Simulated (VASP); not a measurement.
# TaGe2Mo (R-3m) in VASP: single point with PBE

Aim: the single point of TaGe2Mo with PBE.

Everything below comes from runs of VASP 6.6.1. Logs are shortened: lines on timing, memory, paths and dates and some standing lists are left out, and cuts for length are marked.

## (1) The cell of the first run

It takes space group R-3m (No. 166, trigonal). The conventional cell has a = 3.250 Å, b = 3.250 Å, c = 17.248 Å, α = 90.00°, β = 90.00°, γ = 120.00°. Within 3.3 Å of Ta (site symmetry -3m) lie 6 Ge at 2.51 Å and 6 Ta at 3.25 Å. Within 2.9 Å of Mo (site symmetry -3m) lie 6 Ge at 2.23 Å. Within 2.9 Å of Ge (site symmetry 3m) lie 3 Mo at 2.23 Å and 3 Ta at 2.51 Å.

## (2) Single point, PBE (C replaced by Ge, lengths x 1.111, strained)

INCAR

```
SYSTEM = TaGe2Mo
ALGO     = Normal         ! electronic algorithm
EDIFF    = 1E-6           ! SCF threshold, eV
ENCUT    = 520            ! plane-wave cutoff, eV
GGA      = PE             ! functional
ISIF     = 2              ! what is computed and relaxed
ISMEAR   = 0              ! smearing method
LASPH    = .True.         ! aspherical terms in the spheres
LCHARG   = .True.         ! write CHGCAR
LELF     = .True.         ! ELF
LREAL    = .False.        ! projectors in reciprocal space
LVHAR    = .True.       
LWAVE    = .False.        ! write WAVECAR
NBANDS   = 34             ! bands
NELM     = 100            ! most SCF steps
PREC     = Accurate       ! precision mode
SIGMA    = 0.1            ! smearing width, eV
```

KPOINTS

```
k-points
0
Gamma
  15 15 15
  0 0 0
```

POSCAR

```
TaGe2Mo
1.0
    1.6248732275      0.9381209953      5.7494949545
   -1.6248732275      0.9381209953      5.7494949545
    0.0000000000     -1.8762419905      5.7494949545
Ta Mo Ge
1 1 2
Direct
    0.0000000000      0.0000000000      0.0000000000
    0.5000000000      0.5000000000      0.5000000000
    0.2364144819      0.2364144819      0.2364144819
    0.7635855181      0.7635855181      0.7635855181
```

Potentials or basis: VASP PAW PBE potentials, release 64 (Ta_pv, Mo_sv, Ge_d).

Launch:

```sh
$ cat potpaw_PBE.64/Ta_pv/POTCAR potpaw_PBE.64/Mo_sv/POTCAR potpaw_PBE.64/Ge_d/POTCAR > POTCAR
$ mpirun -np 1 vasp_std > vasp.out
```

OUTCAR:

```text
SYSTEM = TaGe2Mo
   EDIFF = 1E-6
   ENCUT = 520
   GGA = PE
   ISIF = 2
   ISMEAR = 0
   LASPH = .True.
   LREAL = .False.
   NELM = 100
   PREC = Accurate

 ion  position               nearest neighbor table
   1  0.000  0.000  0.000-   4 2.51   3 2.51   4 2.51   4 2.51   3 2.51   3 2.51   2 3.43   2 3.43
                             2 3.43   2 3.43   2 3.43   2 3.43
   2  0.500  0.500  0.500-   3 2.23   4 2.23   3 2.23   3 2.23   4 2.23   4 2.23   1 3.43   1 3.43
                             1 3.43   1 3.43   1 3.43   1 3.43
   3  0.236  0.236  0.236-   2 2.23   2 2.23   2 2.23   1 2.51   1 2.51   1 2.51
   4  0.764  0.764  0.764-   2 2.23   2 2.23   2 2.23   1 2.51   1 2.51   1 2.51

  LATTYP: Found a trigonal (rhomboedric) cell.
 ALAT       =     6.0478902304
 COS(alpha) =     0.8556352505

  Lattice vectors:

 A1 = (   1.6248732275,   0.9381209953,   5.7494949545)
 A2 = (  -1.6248732275,   0.9381209953,   5.7494949545)
 A3 = (   0.0000000000,  -1.8762419905,   5.7494949545)

Analysis of symmetry for initial positions (statically):
=====================================================================
 Subroutine PRICEL returns:
 Original cell was already a primitive cell.

 Routine SETGRP: Setting up the symmetry group for a
 trigonal (rhombohedral) supercell.

 Subroutine GETGRP returns: Found 12 space group operations
 (whereof 12 operations were pure point group operations)
 out of a pool of 12 trial point group operations.

The static configuration has the point symmetry D_3d.

Analysis of symmetry for dynamics (positions and initial velocities):
=====================================================================
 Subroutine PRICEL returns:
 Original cell was already a primitive cell.

 Routine SETGRP: Setting up the symmetry group for a
 trigonal (rhombohedral) supercell.

 Subroutine GETGRP returns: Found 12 space group operations
 (whereof 12 operations were pure point group operations)
 out of a pool of 12 trial point group operations.

The dynamic configuration has the point symmetry D_3d.

 Subroutine INISYM returns: Found 12 space group operations
 (whereof 12 operations are pure point group operations),
 and found     1 'primitive' translations

----------------------------------------------------------------------------------------

                                     Primitive cell

  volume of cell :      52.5847

  direct lattice vectors                    reciprocal lattice vectors
[... 92 lines left out ...]
   LREAL  =      F    real-space projection
   EDIFFG = 0.1E-04   stopping-criterion for IOM
   NSW    =      0    number of steps for IOM
   IBRION =     -1    ionic relax: 0-MD 1-quasi-New 2-CG
   NFREE  =      0    steps in history (QN), initial steepest desc. (CG)
   ISIF   =      2    stress and relaxation
   ISYM   =      2    0-nonsym 1-usesym 2-fastsym
   POTIM  = 0.5000    time-step for ionic-motion
   TEBEG  =    0.0;   TEEND  =   0.0 temperature during run
   PSTRESS=    0.0 pullay stress
   NELECT =      53.0000    total number of electrons
   NUPDOWN=      -1.0000    fix difference up-down
   EMIN   =  10.00;   EMAX   =-10.00  energy-range for DOS
   EFERMI =   0.00;   METHOD = LEGACY
   ISMEAR =     0;   SIGMA  =   0.10  broadening in eV -4-tet -1-fermi 0-gaus
   EFERMI_NEDOS =   21; number of points for ismear=-14 and -15
   IALGO  =     38    algorithm
   IMIX   =      4    mixing-type and parameters
     AMIX     =   0.40;   BMIX     =  1.00
     AMIX_MAG =   1.60;   BMIX_MAG =  1.00
  volume/ion in A,a.u.               =      13.15        88.71
  Fermi-wavevector in a.u.,A,eV,Ry     =   1.641397  3.101791 36.656610  2.694185
  Thomas-Fermi vector in A             =   2.731874
   LORBIT       =      0    0 simple, 1 ext, 2 COOP (PROOUT), +10 PAW based schemes
   GGA     = PE    functional components
   LHFCALC =     F    Hartree Fock is set to
   AEXX    =    0.0000 exact exchange contribution
   IVDW    =     0    specifies the selected vdW correction
   LEPSILON=     F    determine dielectric tensor
   LRPA    =     F    only Hartree local field effects (RPA)
 non-spin polarized calculation
 Gauss-broadening in eV      SIGMA  =   0.10
  energy-cutoff  :      520.00
  volume of cell :       52.58
 maximum number of plane-waves:      1438
 NGX is ok and might be reduce to    48
   NGX = 23   NGY = 23   NGZ = 23

 number of electron      52.9999998 magnetization

 Free energy of the ion-electron system (eV)
  ---------------------------------------------------
  ext. energy  EPLUGINS =         0.00000000
  ---------------------------------------------------
  free energy    TOTEN  =       -25.72819539 eV

  energy without entropy =      -25.71452574  energy(sigma->0) =      -25.72136056

 E-fermi :  12.0149     XC(G=0): -13.7132

 val. band max:       12.0144251036   @ k =   0.4667   0.1333   0.0667
 cond. band min:      12.0161910045   @ k =   0.4000   0.4000   0.1333
 fundamental gap:      0.0017659009
 Fermi energy:        12.0149187743

 k-point     1 :       0.0000    0.0000    0.0000
  band No.  band energies     occupation
      1     -49.1319      2.00000
      2     -23.6106      2.00000
      3     -23.4967      2.00000
      4     -23.4967      2.00000
      5     -23.0386      2.00000
      6     -22.7123      2.00000
[... 877 lines left out ...]
     33      18.2106      0.00000
     34      18.9416      0.00000

 [... further k-points ...]

------------------------ aborting loop because EDIFF is reached ----------------------------------------

  FORCE on cell =-STRESS in cart. coord.  units (eV):
  Direction    XX          YY          ZZ          XY          YZ          ZX
  --------------------------------------------------------------------------------------
  -------------------------------------------------------------------------------------
  Total       31.2537966     31.2537966     27.3424329      0.0000000      0.0000000      0.0000000
  in kB      952.2567883    952.2567882    833.0833431      0.0000000      0.0000000      0.0000000
  external PRESSURE =     912.5323065 kB  Pullay stress =       0.0000000 kB

 VOLUME and BASIS-vectors are now :
 -----------------------------------------------------------------------------
  energy-cutoff  :      520.00
  volume of cell :       52.58
      direct lattice vectors                 reciprocal lattice vectors
     1.624873227  0.938120995  5.749494955     0.307716314  0.177660097  0.057976107
    -1.624873227  0.938120995  5.749494955    -0.307716314  0.177660097  0.057976107
     0.000000000 -1.876241991  5.749494955     0.000000000 -0.355320193  0.057976107

 POSITION                                       TOTAL-FORCE (eV/Angst)
 -----------------------------------------------------------------------------------
      0.00000      0.00000      0.00000         0.000000     -0.000000     -0.000000
      0.00000      0.00000      8.62424         0.000000     -0.000000      0.000000
      0.00000      0.00000      4.07779         0.000000      0.000000      6.038025
      0.00000      0.00000     13.17069         0.000000     -0.000000     -6.038025
 -----------------------------------------------------------------------------------
    total drift:                                0.000000     -0.000000      0.000000

  FREE ENERGIE OF THE ION-ELECTRON SYSTEM (eV)
  ---------------------------------------------------
  free  energy   TOTEN  =       -25.7281953899 eV

  energy  without entropy=      -25.7145257368  energy(sigma->0) =      -25.72136056
```

OSZICAR:

```text
N       E                     dE             d eps       ncg     rms          rms(c)
DAV:   1     0.548280859640E+03    0.54828E+03   -0.27219E+04 31246   0.402E+03
DAV:   2     0.416370483447E+02   -0.50664E+03   -0.49196E+03 23824   0.762E+02
DAV:   3    -0.246575062007E+02   -0.66295E+02   -0.64856E+02 26454   0.193E+02
DAV:   4    -0.272565166690E+02   -0.25990E+01   -0.25571E+01 27646   0.399E+01
DAV:   5    -0.273041260567E+02   -0.47609E-01   -0.47536E-01 28422   0.601E+00    0.372E+01
DAV:   6    -0.261689310102E+02    0.11352E+01   -0.69110E+00 29790   0.134E+01    0.187E+01
DAV:   7    -0.271838632847E+02   -0.10149E+01   -0.13159E+01 28584   0.170E+01    0.830E+00
DAV:   8    -0.257311985284E+02    0.14527E+01   -0.74123E+00 30888   0.123E+01    0.199E+00
DAV:   9    -0.257297716580E+02    0.14269E-02   -0.22781E-01 25336   0.251E+00    0.128E+00
DAV:  10    -0.257282843057E+02    0.14874E-02   -0.11601E-02 29980   0.877E-01    0.313E-01
DAV:  11    -0.257282286997E+02    0.55606E-04   -0.16040E-03 33036   0.515E-01    0.158E-01
DAV:  12    -0.257282016083E+02    0.27091E-04   -0.22330E-04 32634   0.171E-01    0.451E-02
DAV:  13    -0.257281948310E+02    0.67773E-05   -0.36970E-05 31132   0.773E-02    0.103E-02
DAV:  14    -0.257281953899E+02   -0.55886E-06   -0.47984E-06 22928   0.282E-02
   1 F= -.25728195E+02 E0= -.25721361E+02  d E =-.136697E-01
```

It took 11 min on 1 thread of Intel Xeon 6975P-C (Granite Rapids), shared host; peak memory 0.77 GiB.

Results:

- Free energy: -25.7282 eV
- Pressure: 91.3 GPa
- Largest force: 6.038 eV/Å
- Band gap on the k mesh: zero (an odd number of electrons rules out a gap without spin polarisation)

Forces on the atoms (eV/Å):
```
Ta   0.000  0.000  0.000
Mo   0.000  0.000  0.000
Ge   0.000  0.000  6.038
Ge   0.000  0.000 -6.038
```

Stress tensor (GPa, compression positive):
```
95.23  0.00  0.00
 0.00 95.23  0.00
 0.00  0.00 83.31
```

Caveat: the cell differs from its parent crystal (C replaced by Ge, lengths x 1.111, strained); the cell stands under pressure; spin-orbit coupling is left out, which moves the levels of the heavy elements; forces of over 1 eV/Å act on the atoms, so gaps and moduli don't describe the material at rest.
